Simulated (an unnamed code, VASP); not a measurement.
**SiC (Moissanite) in two plane-wave programs**

Aim: how closely do two programs agree when they are given the same cell, functional and k mesh?

Program: the unnamed code. Level of theory: plane waves, with VASP 6.6.1 beside it; single point at PBEsol. Results are calculated unless marked as measured.

**1. The structure**

It takes space group P6_3mc (No. 186, hexagonal). Conventional cell: a = 3.076 Å, b = 3.076 Å, c = 5.048 Å, α = 90.00°, β = 90.00°, γ = 120.00°. Si has 4 C at 1.87 to 1.94 Å nearest. Nearest to C lie 4 Si at 1.87 to 1.94 Å. Farther neighbours are not listed.

**2. The unnamed code: single point, PBEsol**

The unnamed code runs on its default PAW (the set named soft_2) files.

With cell and atoms fixed, the geometry can't cause a difference; cores, projectors, grids and the points listed under the comparison can.

input.yaml reads:

```yaml
crystal:
  lattice:
    - [3.076, 0.0, 0.0]
    - [-1.538, 2.663894142, 0.0]
    - [0.0, 0.0, 5.048]
  atoms:
    - { symbol: Si, position: [0.6666666667, 0.3333333333, 0.5] }
    - { symbol: Si, position: [0.3333333333, 0.6666666667, 0.0] }
    - { symbol: C, position: [0.6666666667, 0.3333333333, 0.885] }
    - { symbol: C, position: [0.3333333333, 0.6666666667, 0.385] }
hamiltonian:
  xc: pbesol
  pseudopotentials: { kind: paw }
kpoints:
  mp_grid: { grid: [12, 12, 6] }
scf:
  occupations: { method: gaussian, width: 0.05 }
  n_extra_bands: 5
output:
  forces: true
  stress: true
  eigenvalues: true
  write_density: true
  write_potential: true
  elf: true
  volumetric_format: npy
```

The run is started by

```console
> dft run input.yaml --threads 2 --pin off --max-ram 4608MiB --backend cpu --events-out ev --progress --plain --runs-dir out
```

Numbers of over 12 decimals in the logs are rounded to 6 here.

The program printed:

```text
scf.n_extra_bands = 5 over 8 filled bands (N_el = 16.0): the run solves 13 bands
Engine: dft, aarch64-unknown-linux-gnu
Pseudopotentials: kind: paw
Pseudopotential: Si, paw, valence charge 4, recommended cutoff 420 eV (normal), Si.paw
Pseudopotential: C, paw, valence charge 4, recommended cutoff 420 eV (normal), C.paw
Functional definition: PBEsol
  exchange = pbesol_x
  correlation = pbesol_c
Crystal: 4 atoms, lattice volume = 41.364 Å³
Basis set: ecut = 420 eV, 785 PW (Γ), exchange–correlation on 48×48×72 points (8 copies of the dense FFT grid, shifted against one another)
Bands: 13, of which v1, the nominal top of the filled ones, is band 8 counted from 1 (7 counted from 0)
Symmetry: 12 space group operations
Space group: P63mc (ITA 186), of the structure as read, at distance tolerance 3.5e-5 Å
k-points: 76 of 864 (time reversal used)
Non-local potential: Si, projectors of the file, l = 0: 2, l = 1: 2, l = 2: 2
Non-local potential: C, projectors of the file, l = 0: 2, l = 1: 2, l = 2: 1
PAW form: soft (Blöchl's): semilocal exchange-correlation on the pseudo side does not see the compensation charge
PAW frozen core: Si, regenerated for the run's functional, and the local potential with it (the file was generated under x = pbe(κ = 0.804, μ = 0.219515), c = pbe(β = 0.066725))
PAW frozen core: C, regenerated for the run's functional, and the local potential with it (the file was generated under x = pbe(κ = 0.804, μ = 0.219515), c = pbe(β = 0.066725))
PAW one-centre angular grid: Si, 110 points (default); XC on 64 Gauss nodes
PAW one-centre angular grid: C, 110 points (default); XC on 64 Gauss nodes
Initial density: superposition of atomic densities (neutral atoms: chi_scale 0, normalization atom), corrected by the library's trained network
Initial wavefunctions: pseudopotential atomic-orbital guess
Functional: x = pbesol(κ = 0.804, μ = 0.123457), c = pbesol(β = 0.046)
SCF iter   1: F=—  HF=-1737.379020 eV  |F-HF|=—  |Δ(HF+E_count)|=         —  Δρ=8.41e-3  dr2=3.58e-2  ethr=1.77e-3  ⟨swp⟩=5.4  Hψ=6353  notcnv=0
preconditioner: auto → none  [insulator: Δε(μ)=2.052 eV  Ē_g=12.367 eV  σ=0.050 eV  W_gap=1.00  n_scr=2 (ndim 8)  ℏωp=23.1 eV  f_vac=0.000  D(μ)=0.00/eV (n_scr^D=0)  ε∞_Penn≈4.5]
SCF iter   2: F=—  HF=-1737.369162 eV  |F-HF|=—  |Δ(HF+E_count)|=   9.86e-3  Δρ=2.40e-3  dr2=1.92e-3  ethr=2.24e-4  ⟨swp⟩=2.7  Hψ=2415  notcnv=0  defer=76
SCF iter   3: F=—  HF=-1737.368635 eV  |F-HF|=—  |Δ(HF+E_count)|=   5.28e-4  Δρ=7.64e-4  dr2=1.75e-4  ethr=1.20e-5  ⟨swp⟩=2.0  Hψ=1389  notcnv=0  defer=76
SCF iter   4: F=—  HF=-1737.368629 eV  |F-HF|=—  |Δ(HF+E_count)|=   6.13e-6  Δρ=1.07e-4  dr2=2.43e-6  ethr=1.09e-6  ⟨swp⟩=2.0  Hψ=1518  notcnv=0  defer=76
SCF iter   5: F=—  HF=-1737.368638 eV  |F-HF|=—  |Δ(HF+E_count)|=   9.62e-6  Δρ=9.95e-6  dr2=3.62e-8  ethr=1.52e-8  ⟨swp⟩=2.0  Hψ=1523  notcnv=0  defer=76
SCF iter   6: F=-1737.368638 eV  HF=-1737.368638 eV  |F-HF|=5.52e-10  |Δ(HF+E_count)|=   7.99e-9  Δρ=2.78e-6  dr2=2.12e-9  ethr=2.26e-10  ⟨swp⟩=9.6  Hψ=6766  notcnv=0
SCF 1 converged in 6 iterations: F = -1737.368638 eV  dr2 = 2.12e-9
  greatest PAW one-centre occupation: 0.644 electrons in one spin orbital (limit 2), on the C atom at site 3 (counted from 0), in its partial waves of l = 0
SCF converged after 6 iterations
Free energy (F): -1737.368638 eV
Harris-Foulkes:  -1737.368638 eV  (|F-HF|=5.52e-10)
Internal energy: -1737.368638 eV  (E = F + TS)
E sigma→0 (E₀):  -1737.368638 eV
Fermi energy:    10.803095 eV
--- Per-component energies (eV) ---
  E_band       = 56.218223
  E_kinetic    = 270.809573
  E_local      = -209.798144  (includes V_loc(G=0)·N_el)
  E_nonlocal   = 103.963790
  E_hartree    = 64.143971
  E_xc         = -209.347593
  E_vxc        = -218.435352  (∫ρ·V_xc dr)
  E_paw        = -1188.674701  (= ΣΔE_a)
  E_vpaw       = -18.609274  (= ΣTr[D̂ρ^β])
  E_aug_tail   = 0.000028  (compensation charges beyond the density's cutoff)
  E_ewald      = -568.570884
  E_core_change = 0.105322  (= ΣΔE_core)
  E_smearing   = -0.000000  (= −TS)
  E_closure    = -0.000000  (closes the sum)
  Σ components = -1737.368638   (vs F -1737.368638, Δ=0.00e0)
--- Forces (eV/Å), atoms counted from 1 ---
  atom   1  Si     0.00000000     0.00000000     0.74721439
  atom   2  Si     0.00000000    -0.00000000     0.74721439
  atom   3  C     -0.00000000     0.00000000    -0.74721746
  atom   4  C     -0.00000000    -0.00000000    -0.74721746
  max |Σ_I F_I| component: 6.14e-6 eV/Å
--- Stress (GPa, compression-positive) ---
        1.886276      -0.000000       0.000000
        0.000000       1.886276       0.000000
        0.000000       0.000000      -2.990314
  P = ⅓ Tr σ = 0.2607 GPa (2.607 kbar)
--- Band table (eV; the first three rows and the last of 76) ---
  k-point 0: bands = [... 4 lower, 8.1596, 9.4453, 9.4453, 9.7185, 14.2787, 15.6743, 16.1538, 16.1538, ... 1 higher]
  k-point 1: bands = [... 4 lower, 8.2341, 8.9366, 9.3454, 9.3454, 14.4033, 16.1979, 16.1979, 16.2595, ... 1 higher]
  k-point 2: bands = [... 4 lower, 8.4447, 8.4447, 9.0842, 9.0842, 14.7711, 16.1084, 16.3945, 16.3945, ... 1 higher]
  k-point 75: bands = [... 4 lower, 3.7987, 3.7987, 7.9620, 7.9620, 14.4545, 14.4545, 15.5634, 15.5634, ... 1 higher]
```

Run time: 5.5 s. Hardware: 2 threads of Arm Neoverse N1, shared host; peak memory 0.32 GiB.

The column dr2 measures how far the density is from self-consistency, as an energy; F and HF (Harris–Foulkes) agree once it is small.

The run ends at a pressure of 0.26 GPa, with forces up to 0.75 eV/Å.

**3. VASP: single point, PBEsol**

The same cell, functional, mesh and smearing now go to VASP, with its own data sets and cutoff.

Lines of VASP's logs that name or quote its potential files are left out.

INCAR reads:

```
SYSTEM = SiC
PREC = Accurate
ENCUT = 520
EDIFF = 1E-05
NELM = 100
ISMEAR = 0
SIGMA = 0.05
LREAL = .FALSE.
ALGO = Normal
GGA = PS
NBANDS = 14
LORBIT = 11
LWAVE = .FALSE.
LCHARG = .FALSE.
KPAR = 8
```

POSCAR reads:

```
SiC
1.0
    3.0760000000      0.0000000000      0.0000000000
   -1.5380000000      2.6638941420      0.0000000000
    0.0000000000      0.0000000000      5.0480000000
Si C
2 2
Direct
    0.6666666667      0.3333333333      0.5000000000
    0.3333333333      0.6666666667      0.0000000000
    0.6666666667      0.3333333333      0.8850000000
    0.3333333333      0.6666666667      0.3850000000
```

KPOINTS reads:

```
Automatic mesh
0
Gamma
12 12 6
0 0 0
```

Potentials, in the order of the species: Si and C (PBE family, release 64).

The run is started by

```console
> mpirun -np 8 vasp_std
```

The program printed:

```text
[banner, memory and clock lines left out]
running    8 mpi-ranks, on    1 nodes
 distrk:  each k-point on    1 cores,    8 groups
 distr:  one band on    1 cores,    1 groups

 POSCAR found type information on POSCAR SiC
 POSCAR found :  2 types and       4 ions
|                                                                             |
|           W    W    AA    RRRRR   N    N  II  N    N   GGGG   !!!           |
|           W    W   A  A   R    R  NN   N  II  NN   N  G    G  !!!           |
|           W    W  A    A  R    R  N N  N  II  N N  N  G       !!!           |
|           W WW W  AAAAAA  RRRRR   N  N N  II  N  N N  G  GGG   !            |
|           WW  WW  A    A  R   R   N   NN  II  N   NN  G    G                |
|           W    W  A    A  R    R  N    N  II  N    N   GGGG   !!!           |
|                                                                             |
|     For optimal performance we recommend to set                             |
|       NCORE = 2 up to number-of-cores-per-socket                            |
|     NCORE specifies how many cores store one orbital (NPAR=cpu/NCORE).      |
|     This setting can greatly improve the performance of VASP for DFT.       |
|     The default, NCORE=1 might be grossly inefficient on modern             |
|     multi-core architectures or massively parallel machines. Do your        |
|     Unfortunately you need to use the default for GW and RPA                |
|     calculations (for HF NCORE is supported but not extensively tested      |
|     yet).                                                                   |
|                                                                             |

|                                                                             |
|               ----> ADVICE to this user running VASP <----                  |
|                                                                             |
|     You enforced a specific xc type in the INCAR file but a different       |
|     [... a line on the potential file left out ...]
|     I HOPE YOU KNOW WHAT YOU ARE DOING!                                     |
|                                                                             |

 LDA part: xc-table for (Slater+PW92), standard interpolation
 POSCAR, INCAR and KPOINTS ok, starting setup
 FFT: planning ... GRIDC
 FFT: planning ... GRID_SOFT
 FFT: planning ... GRID
 WAVECAR not read
 entering main loop
       N       E                     dE             d eps       ncg     rms          rms(c)
DAV:   1     0.283024704470E+02    0.28302E+02   -0.72910E+03  2128   0.102E+03
DAV:   2    -0.324978578567E+02   -0.60800E+02   -0.55060E+02  3036   0.171E+02
DAV:   3    -0.353861717609E+02   -0.28883E+01   -0.28724E+01  2926   0.352E+01
DAV:   4    -0.354133459582E+02   -0.27174E-01   -0.27168E-01  2434   0.411E+00
DAV:   5    -0.354136990043E+02   -0.35305E-03   -0.35301E-03  2914   0.439E-01    0.124E+01
DAV:   6    -0.319307364285E+02    0.34830E+01   -0.79062E+00  2734   0.172E+01    0.571E+00
DAV:   7    -0.318168628614E+02    0.11387E+00   -0.10121E+00  2934   0.620E+00    0.241E+00
DAV:   8    -0.317889816264E+02    0.27881E-01   -0.56600E-02  2488   0.155E+00    0.576E-01
DAV:   9    -0.317858811099E+02    0.31005E-02   -0.75633E-03  2722   0.592E-01    0.121E-01
DAV:  10    -0.317860094917E+02   -0.12838E-03   -0.56490E-04  2596   0.160E-01    0.534E-02
DAV:  11    -0.317860141089E+02   -0.46172E-05   -0.35872E-05  2626   0.481E-02
   1 F= -.31786014E+02 E0= -.31786014E+02  d E =-.291246E-13
```

OUTCAR, selected parts (step 3):

```text
ion  position               nearest neighbor table
   1  0.667  0.333  0.500-   4 1.87   4 1.87   4 1.87   3 1.94   2 3.09   2 3.09   2 3.09   2 3.09
                             2 3.09   2 3.09
   2  0.333  0.667  0.000-   3 1.87   3 1.87   3 1.87   4 1.94   1 3.09   1 3.09   1 3.09   1 3.09
                             1 3.09   1 3.09
   3  0.667  0.333  0.885-   2 1.87   2 1.87   2 1.87   1 1.94
   4  0.333  0.667  0.385-   1 1.87   1 1.87   1 1.87   2 1.94

  LATTYP: Found a hexagonal cell.
 ALAT       =     3.0760000000
 C/A-ratio  =     1.6410923277

 Subroutine GETGRP returns: Found 12 space group operations
 (whereof  6 operations were pure point group operations)

The static configuration has the point symmetry C_3v.
 The point group associated with its full space group is C_6v.

 Found     76 irreducible k-points:

   k-points           NKPTS =     76   k-points in BZ     NKDIM =     76   number of bands    NBANDS=     14

   dimension x,y,z NGX =    24 NGY =   24 NGZ =   40
   dimension x,y,z NGXF=    48 NGYF=   48 NGZF=   80

   ENCUT  =  520.0 eV  38.22 Ry    6.18 a.u.   5.72  5.72  9.39*2*pi/ulx,y,z

   NELECT =      16.0000    total number of electrons

 k-points in reciprocal lattice and weights: Automatic mesh
   0.00000000  0.00000000  0.00000000       0.001
   0.08333333 -0.00000000  0.00000000       0.007
   0.16666667 -0.00000000  0.00000000       0.007
   0.25000000 -0.00000000  0.00000000       0.007
   0.33333333  0.00000000  0.00000000       0.007
   0.41666667 -0.00000000  0.00000000       0.007
   0.50000000 -0.00000000  0.00000000       0.003
   0.08333333  0.08333333  0.00000000       0.007
   0.16666667  0.08333333  0.00000000       0.014
[...]
0.33333333  0.25000000  0.50000000       0.014
   0.33333333  0.33333333  0.50000000       0.002

 average (electrostatic) potential at core
       1 -80.1240       2 -80.1240       3 -44.9328       4 -44.9328

 E-fermi :   8.5818

 k-point     1 :       0.0000    0.0000    0.0000
  band No.  band energies     occupation
    ...
      4       6.7979      2.00000
      5       6.7979      2.00000
      6       8.0839      2.00000
      7       8.0839      2.00000
      8       8.3536      2.00000
      9      12.9232      0.00000
     10      14.3263      0.00000
     11      14.7902      0.00000
     12      14.7902      0.00000
     13      15.8421      0.00000
    ...

 k-point     2 :       0.0833   -0.0000    0.0000
  band No.  band energies     occupation
    ...
      4       6.1144      2.00000
      5       6.5870      2.00000
      6       7.6319      2.00000
      7       8.0138      2.00000
      8       8.2686      2.00000
      9      13.3242      0.00000
     10      14.3149      0.00000
     11      14.7804      0.00000
     12      15.0659      0.00000
     13      16.0085      0.00000
    ...

 k-point     3 :       0.1667   -0.0000    0.0000
  band No.  band energies     occupation
    ...
      4       4.6223      2.00000
      5       6.1098      2.00000
      6       6.5201      2.00000
      7       7.7866      2.00000
      8       7.9820      2.00000
      9      12.9778      0.00000
     10      14.8255      0.00000
     11      15.2341      0.00000
     12      15.3825      0.00000
     13      15.6903      0.00000
    ...

  Total        0.5904516      0.5904516     -0.6887553      0.0000000      0.0000000      0.0000000
  in kB       22.8703221     22.8703221    -26.6779760      0.0000000      0.0000000      0.0000000
  external PRESSURE =       6.3542227 kB  Pullay stress =       0.0000000 kB

  energy-cutoff  :      520.00
  volume of cell :       41.36
      direct lattice vectors                 reciprocal lattice vectors
     3.076000000  0.000000000  0.000000000     0.325097529  0.187695146  0.000000000
    -1.538000000  2.663894142  0.000000000     0.000000000  0.375390292  0.000000000
     0.000000000  0.000000000  5.048000000     0.000000000  0.000000000  0.198098257

 POSITION                                       TOTAL-FORCE (eV/Angst)
 -----------------------------------------------------------------------------------
      1.53800      0.88796      2.52400        -0.000000     -0.000000      0.751543
     -0.00000      1.77593      0.00000         0.000000      0.000000      0.751543
      1.53800      0.88796      4.46748         0.000000      0.000000     -0.751543
     -0.00000      1.77593      1.94348        -0.000000     -0.000000     -0.751543
 -----------------------------------------------------------------------------------
    total drift:                                0.000000      0.000000      0.001077

  FREE ENERGIE OF THE ION-ELECTRON SYSTEM (eV)
  ---------------------------------------------------
  free  energy   TOTEN  =       -31.7860141089 eV

  energy  without entropy=      -31.7860141089  energy(sigma->0) =      -31.78601411

 total charge
# of ion       s       p       d       tot
------------------------------------------
    1        0.710   0.969   0.000   1.679
    2        0.710   0.969   0.000   1.679
    3        0.834   1.703   0.000   2.537
    4        0.834   1.703   0.000   2.537
--------------------------------------------------
tot          3.087   5.343   0.000   8.430

[... 3 further parts left out ...]
```

The run ends at a pressure of 0.64 GPa, with forces up to 0.75 eV/Å.

**4. Differences**

Known differences besides the PAW data sets themselves: the cutoff is 420 eV in the unnamed code and 520 eV in VASP; the unnamed code makes its cores anew for this functional, VASP keeps those of its PBE data sets; VASP leaves aspherical gradient terms in its spheres out (LASPH is not set), the unnamed code keeps them. Total energies have different zeros and are not compared.

Compared:

| quantity | unnamed code | VASP | difference |
| --- | --- | --- | --- |
| pressure (GPa) | 0.26 | 0.64 | -0.37 |
| gap on the k mesh (eV) | 2.170 | 2.162 | +0.008 |

Forces (eV/Å; atoms numbered as in POSCAR):

| atom | unnamed code x, y, z | VASP x, y, z |
| --- | --- | --- |
| Si1 | 0.000, 0.000, 0.747 | 0.000, 0.000, 0.752 |
| Si2 | 0.000, 0.000, 0.747 | 0.000, 0.000, 0.752 |
| C3 | 0.000, 0.000, -0.747 | 0.000, 0.000, -0.752 |
| C4 | 0.000, 0.000, -0.747 | 0.000, 0.000, -0.752 |

The forces differ by 2.5 meV/Å r.m.s., which is 0.6 % of the r.m.s. force of 0.43 eV/Å (both taken over all components). The unnamed code's pressure holds a Pulay correction of 0.30 GPa; VASP's holds none.

**5. Summary of results**

| Property | Result |
| --- | --- |
| r.m.s. force difference (single point, PBEsol) | 0.58 % of the r.m.s. force |

**Reading.** The r.m.s. force difference is 0.58 % of the r.m.s. force (single point, PBEsol), within the 3 % picked in this series as the mark of a large difference. 1 further run on this material is not shown. How closely two codes agree says nothing of how well the functional describes the real material.

[Lines on the potential files, build, host, timing and source positions are cut from VASP's logs without a mark.]

[Logs are printed without paths, hosts, clocks, repeated set-up lines and the standing remarks that a program may print on its own settings, such as how far it seeks lower states.]

[Hosts, paths, dates, database ids (printed as entryN), source tags and the programs' standing remarks are cut or masked in the printed files.]
